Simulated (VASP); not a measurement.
# RbBa3 in VASP: single point with r2SCAN

Aim: the single point of RbBa3 with r2SCAN.

Everything below comes from runs of VASP 6.6.1. Logs are shortened: lines on timing, memory, paths and dates and some standing lists are left out, and cuts for length are marked.

### Step 1. The cell of the first run

The cell holds a slab with vacuum, 8 atoms: a = 7.327 Å, b = 7.327 Å, c = 23.772 Å, α = 90.00°, β = 90.00°, γ = 90.00°.

### Step 2. Single point, r2SCAN

Contents of POSCAR:

```
RbBa3
1.0
    7.3272596698      0.0000000000      0.0000000000
    0.0000000000      7.3272596698      0.0000000000
    0.0000000000      0.0000000000     23.7717325000
Rb Ba
2 6
Direct
    0.0000000000      0.0000000000      0.3365341588
    0.5000000000      0.5000000000      0.5544886137
    1.0000000000      0.5000000000      0.4455113863
    0.5000000000      1.0000000000      0.4455113863
    0.5000000000      0.5000000000      0.3365341588
    0.5000000000      1.0000000000      0.6634658412
    1.0000000000      0.5000000000      0.6634658412
    1.0000000000      1.0000000000      0.5544886137
```

Contents of INCAR.step1:

```
PREC     = Accurate       # precision mode
ENCUT    = 520            # plane-wave cutoff, eV
ISMEAR   = -1             # smearing method
SIGMA    = 0.05           # smearing width, eV
LREAL    = False          # projectors in reciprocal space
LASPH    = True           # aspherical terms in the spheres
NELM     = 60             # most SCF steps
LDIPOL   = True         
IDIPOL   = 3            
DIPOL    = 0.5 0.5 0.500
NBANDS   = 49             # bands
GGA      = PE             # functional
ALGO     = Normal         # electronic algorithm
EDIFF    = 1E-4           # SCF threshold, eV
LWAVE    = True           # write WAVECAR
LCHARG   = False          # write CHGCAR
```

Contents of INCAR.step2:

```
PREC     = Accurate       # precision mode
ENCUT    = 520            # plane-wave cutoff, eV
EDIFF    = 1E-6           # SCF threshold, eV
ISMEAR   = -1             # smearing method
SIGMA    = 0.05           # smearing width, eV
LREAL    = False          # projectors in reciprocal space
LASPH    = True           # aspherical terms in the spheres
NELM     = 60             # most SCF steps
ALGO     = Normal         # electronic algorithm
ISIF     = 2              # what is computed and relaxed
LWAVE    = False          # write WAVECAR
LCHARG   = True           # write CHGCAR
LDIPOL   = True         
IDIPOL   = 3            
DIPOL    = 0.5 0.5 0.500
METAGGA  = R2SCAN         # meta-GGA
LMIXTAU  = True         
LELF     = True           # ELF
LVHAR    = True         
LVACPOTAV= True         
NBANDS   = 49             # bands
ISTART   = 1
```

Contents of KPOINTS:

```
regular mesh
0
Gamma
  3 3 1
```

Potentials or basis: VASP PAW PBE potentials, release 64 (Rb_sv, Ba_sv).

Command:

```sh
> cat potpaw_PBE.64/Rb_sv/POTCAR potpaw_PBE.64/Ba_sv/POTCAR > POTCAR
> cp INCAR.step1 INCAR
> mpirun -np 1 vasp_std > vasp.out
> cp INCAR.step2 INCAR
> mpirun -np 1 vasp_std > vasp.out
```

OUTCAR:

```text
PREC = Accurate
   ENCUT = 520
   EDIFF = 1E-6
   ISMEAR = -1
   LREAL = False
   LASPH = True
   NELM = 60
   ISIF = 2
   METAGGA = R2SCAN
   ISTART = 1

 ion  position               nearest neighbor table
   1  0.000  0.000  0.337-   3 4.49   4 4.49   3 4.49   4 4.49   8 5.18   5 5.18   5 5.18   5 5.18
                             5 5.18
   2  0.500  0.500  0.554-   3 4.49   4 4.49   4 4.49   3 4.49   6 4.49   6 4.49   7 4.49   7 4.49
                             5 5.18   8 5.18   8 5.18   8 5.18   8 5.18
   3  0.000  0.500  0.446-   2 4.49   8 4.49   8 4.49   2 4.49   1 4.49   5 4.49   1 4.49   5 4.49

   4  0.500  0.000  0.446-   2 4.49   8 4.49   2 4.49   8 4.49   5 4.49   5 4.49   1 4.49   1 4.49

   5  0.500  0.500  0.337-   3 4.49   4 4.49   4 4.49   3 4.49   2 5.18   1 5.18   1 5.18   1 5.18
                             1 5.18
   6  0.500  0.000  0.663-   2 4.49   8 4.49   2 4.49   8 4.49
   7  0.000  0.500  0.663-   2 4.49   8 4.49   8 4.49   2 4.49
   8  0.000  0.000  0.554-   3 4.49   4 4.49   3 4.49   4 4.49   6 4.49   7 4.49   7 4.49   6 4.49
                             1 5.18   2 5.18   2 5.18   2 5.18   2 5.18

  LATTYP: Found a simple tetragonal cell.
 ALAT       =     7.3272596698
 C/A-ratio  =     3.2442868919

  Lattice vectors:

 A1 = (   7.3272596698,   0.0000000000,   0.0000000000)
 A2 = (   0.0000000000,   7.3272596698,   0.0000000000)
 A3 = (   0.0000000000,   0.0000000000,  23.7717325000)

Analysis of symmetry for initial positions (statically):
=====================================================================
 Subroutine PRICEL returns:
 Original cell was already a primitive cell.

 Routine SETGRP: Setting up the symmetry group for a
 simple tetragonal supercell.

 Subroutine GETGRP returns: Found  8 space group operations
 (whereof  8 operations were pure point group operations)
 out of a pool of 16 trial point group operations.

The static configuration has the point symmetry C_4v.

Analysis of symmetry for dynamics (positions and initial velocities):
=====================================================================
 Subroutine PRICEL returns:
 Original cell was already a primitive cell.

 Routine SETGRP: Setting up the symmetry group for a
 simple tetragonal supercell.

 Subroutine GETGRP returns: Found  8 space group operations
 (whereof  8 operations were pure point group operations)
 out of a pool of 16 trial point group operations.

The dynamic configuration has the point symmetry C_4v.

 Subroutine INISYM returns: Found  8 space group operations
 (whereof  8 operations are pure point group operations),
 and found     1 'primitive' translations

----------------------------------------------------------------------------------------

                                     Primitive cell

  volume of cell :    1276.2742

  direct lattice vectors                    reciprocal lattice vectors
     7.327259670  0.000000000  0.000000000     0.136476670  0.000000000  0.000000000
     0.000000000  7.327259670  0.000000000     0.000000000  0.136476670  0.000000000
     0.000000000  0.000000000 23.771732500     0.000000000  0.000000000  0.042066770

  length of vectors
     7.327259670  7.327259670 23.771732500     0.136476670  0.136476670  0.042066770

  position of ions in fractional coordinates (direct lattice)
     0.000000000  0.000000000  0.336534159
     0.500000000  0.500000000  0.554488614
     0.000000000  0.500000000  0.445511386
     0.500000000  0.000000000  0.445511386
     0.500000000  0.500000000  0.336534159
     0.500000000  0.000000000  0.663465841
     0.000000000  0.500000000  0.663465841
     0.000000000  0.000000000  0.554488614

  ion indices of the primitive-cell ions
   primitive index   ion index
                 1           1
                 2           2
                 3           3
                 4           4
                 5           5
                 6           6
                 7           7
                 8           8

----------------------------------------------------------------------------------------

 KPOINTS: regular mesh

Automatic generation of k-mesh.
 Grid dimensions read from file:
 generate k-points for:    3    3    1

 Generating k-lattice:

  Cartesian coordinates                     Fractional coordinates (reciprocal lattice)
     0.045492223  0.000000000  0.000000000     0.333333333  0.000000000  0.000000000
     0.000000000  0.045492223  0.000000000     0.000000000  0.333333333  0.000000000
     0.000000000  0.000000000  0.042066770     0.000000000  0.000000000  1.000000000

  Length of vectors
     0.045492223  0.045492223  0.042066770

  Shift w.r.t. Gamma in fractional coordinates (k-lattice)
     0.000000000  0.000000000  0.000000000

 Subroutine IBZKPT returns following result:
 ===========================================

 Found      3 irreducible k-points:

 Following reciprocal coordinates:
            Coordinates               Weight
  0.000000  0.000000  0.000000      1.000000
  0.333333  0.000000  0.000000      4.000000
  0.333333  0.333333  0.000000      4.000000
   k-points           NKPTS =      3   k-points in BZ     NKDIM =      3   number of bands    NBANDS=     49
   number of dos      NEDOS =    301   number of ions     NIONS =      8
   total plane-waves  NPLWV = 524880
   dimension x,y,z NGX =    54 NGY =   54 NGZ =  180
   dimension x,y,z NGXF=   108 NGYF=  108 NGZF=  360
   ions per type =               2   6
   NGX,Y,Z   is equivalent  to a cutoff of  12.25, 12.25, 12.59 a.u.
   NGXF,Y,Z  is equivalent  to a cutoff of  24.50, 24.50, 25.18 a.u.
 SYSTEM =  unknown system
   PREC   = accura    normal or accurate (medium, high low for compatibility)
   ISTART =      1    job   : 0-new  1-cont  2-samecut
   ICHARG =      0    charge: 1-file 2-atom 10-const
   ISPIN  =      1    spin polarized calculation?
   LNONCOLLINEAR =      F non collinear calculations
   LSORBIT =      F    spin-orbit coupling
   LASPH  =      T    aspherical Exc in radial PAW
   ENCUT  =  520.0 eV  38.22 Ry    6.18 a.u.  13.62 13.62 44.20*2*pi/ulx,y,z
   NELM   =     60;   NELMIN=  2; NELMDL=  0     # of ELM steps
   EDIFF  = 0.1E-05   stopping-criterion for ELM
   LREAL  =      F    real-space projection
[... 7 lines left out ...]
   TEBEG  =    0.0;   TEEND  =   0.0 temperature during run
   PSTRESS=    0.0 pullay stress
   NELECT =      78.0000    total number of electrons
   NUPDOWN=      -1.0000    fix difference up-down
   EMIN   =  10.00;   EMAX   =-10.00  energy-range for DOS
   EFERMI =   0.00;   METHOD = LEGACY
   ISMEAR =    -1;   SIGMA  =   0.05  broadening in eV -4-tet -1-fermi 0-gaus
   EFERMI_NEDOS =   21; number of points for ismear=-14 and -15
   IALGO  =     38    algorithm
   IMIX   =      4    mixing-type and parameters
     AMIX     =   0.40;   BMIX     =  1.00
     AMIX_MAG =   1.60;   BMIX_MAG =  1.00
  volume/ion in A,a.u.               =     159.53      1076.59
  Fermi-wavevector in a.u.,A,eV,Ry     =   0.644849  1.218589  5.657723  0.415831
  Thomas-Fermi vector in A             =   1.712313
   LORBIT       =      0    0 simple, 1 ext, 2 COOP (PROOUT), +10 PAW based schemes
   METAGGA = R2SCAN    functional components
   LHFCALC =     F    Hartree Fock is set to
   AEXX    =    0.0000 exact exchange contribution
   IVDW    =     0    specifies the selected vdW correction
   LEPSILON=     F    determine dielectric tensor
   LRPA    =     F    only Hartree local field effects (RPA)
 non-spin polarized calculation
  energy-cutoff  :      520.00
  volume of cell :     1276.27
 maximum number of plane-waves:     34409
 NGX is ok and might be reduce to    54
   NGX = 27   NGY = 27   NGZ = 89

 dipolmoment           0.000000      0.000000     -0.081609 electrons x Angstroem

 number of electron      78.0000000 magnetization

 dipolmoment           0.000000      0.000000      0.007548 electrons x Angstroem

 Free energy of the ion-electron system (eV)
  ---------------------------------------------------
  ext. energy  EPLUGINS =         0.00000000
  ---------------------------------------------------
  free energy    TOTEN  =      -183.66009475 eV

  energy without entropy =     -183.55786821  energy(sigma->0) =     -183.60898148

 E-fermi :  -0.6954     XC(G=0):  -3.8602

 val. band max:       -0.7164932874   @ k =   0.3333   0.0000   0.0000
 cond. band min:      -0.6550559945   @ k =   0.3333   0.0000   0.0000
 fundamental gap:      0.0614372929
 Fermi energy:        -0.6954024973

 k-point     1 :       0.0000    0.0000    0.0000
  band No.  band energies     occupation
      1     -31.6152      2.00000
      2     -31.6113      2.00000
      3     -31.6039      2.00000
      4     -30.9799      2.00000
      5     -30.9755      2.00000
      6     -30.7992      2.00000
[... 41 lines left out ...]
     48       0.1717      0.00000
     49       0.1717      0.00000

 k-point     2 :       0.3333    0.0000    0.0000
  band No.  band energies     occupation
      1     -31.6142      2.00000
      2     -31.6123      2.00000
      3     -31.6038      2.00000
      4     -30.9787      2.00000
      5     -30.9765      2.00000
      6     -30.7994      2.00000
[... 41 lines left out ...]
     48       0.1415      0.00000
     49       0.1842      0.00000

 k-point     3 :       0.3333    0.3333    0.0000
  band No.  band energies     occupation
      1     -31.6137      2.00000
      2     -31.6127      2.00000
      3     -31.6038      2.00000
      4     -30.9781      2.00000
      5     -30.9770      2.00000
      6     -30.7997      2.00000
[... 41 lines left out ...]
     48       0.2655      0.00000
     49       0.3743      0.00000

------------------------ aborting loop because EDIFF is reached ----------------------------------------

  FORCE on cell =-STRESS in cart. coord.  units (eV):
  Direction    XX          YY          ZZ          XY          YZ          ZX
  --------------------------------------------------------------------------------------
  -------------------------------------------------------------------------------------
  Total       -0.9794558     -0.9794558      1.1342815      0.0000000      0.0000000      0.0000000
  in kB       -1.2295649     -1.2295649      1.4239261      0.0000000      0.0000000      0.0000000
  external PRESSURE =      -0.3450679 kB  Pullay stress =       0.0000000 kB

 VOLUME and BASIS-vectors are now :
 -----------------------------------------------------------------------------
  energy-cutoff  :      520.00
  volume of cell :     1276.27
      direct lattice vectors                 reciprocal lattice vectors
     7.327259670  0.000000000  0.000000000     0.136476670  0.000000000  0.000000000
     0.000000000  7.327259670  0.000000000     0.000000000  0.136476670  0.000000000
     0.000000000  0.000000000 23.771732500     0.000000000  0.000000000  0.042066770

 POSITION                                       TOTAL-FORCE (eV/Angst)
 -----------------------------------------------------------------------------------
      0.00000      0.00000      8.00000        -0.000000     -0.000000     -0.245719
      3.66363      3.66363     13.18115         0.000000     -0.000000     -0.094177
      0.00000      3.66363     10.59058        -0.000000     -0.000000      0.225793
      3.66363      0.00000     10.59058        -0.000000     -0.000000      0.225793
      3.66363      3.66363      8.00000        -0.000000      0.000000     -0.150753
      3.66363      0.00000     15.77173         0.000000     -0.000000      0.050580
      0.00000      3.66363     15.77173        -0.000000     -0.000000      0.050580
      0.00000      0.00000     13.18115        -0.000000     -0.000000     -0.062098
 -----------------------------------------------------------------------------------
    total drift:                                0.000000     -0.000000     -0.000197

  FREE ENERGIE OF THE ION-ELECTRON SYSTEM (eV)
  ---------------------------------------------------
  free  energy   TOTEN  =      -183.6600947497 eV

  energy  without entropy=     -183.5578682133  energy(sigma->0) =     -183.60898148

 vacuum level on the upper side and lower side of the slab         1.637         1.612
```

Wall time 37 min (1 thread of Intel Xeon Platinum 8375C at 2.90GHz (Ice Lake), shared host); peak memory 1.3 GiB.

What came out:

- Free energy: -183.6601 eV
- Largest force: 0.246 eV/Å
- Band gap on the k mesh: zero (bands 39 and 40 overlap by 0.19 eV)

Forces in eV/Å, atoms in the order of the input:
```
Rb   0.000  0.000 -0.246
Rb   0.000  0.000 -0.094
Ba   0.000  0.000  0.226
Ba   0.000  0.000  0.226
Ba   0.000  0.000 -0.151
Ba   0.000  0.000  0.051
Ba   0.000  0.000  0.051
Ba   0.000  0.000 -0.062
```

Caveat: the PAW data sets were made with another functional, which shifts forces and pressure a little; spin-orbit coupling is left out, which moves the levels of the heavy elements.

The gap in the log of VASP goes by the Fermi energy; the results here count the filled bands.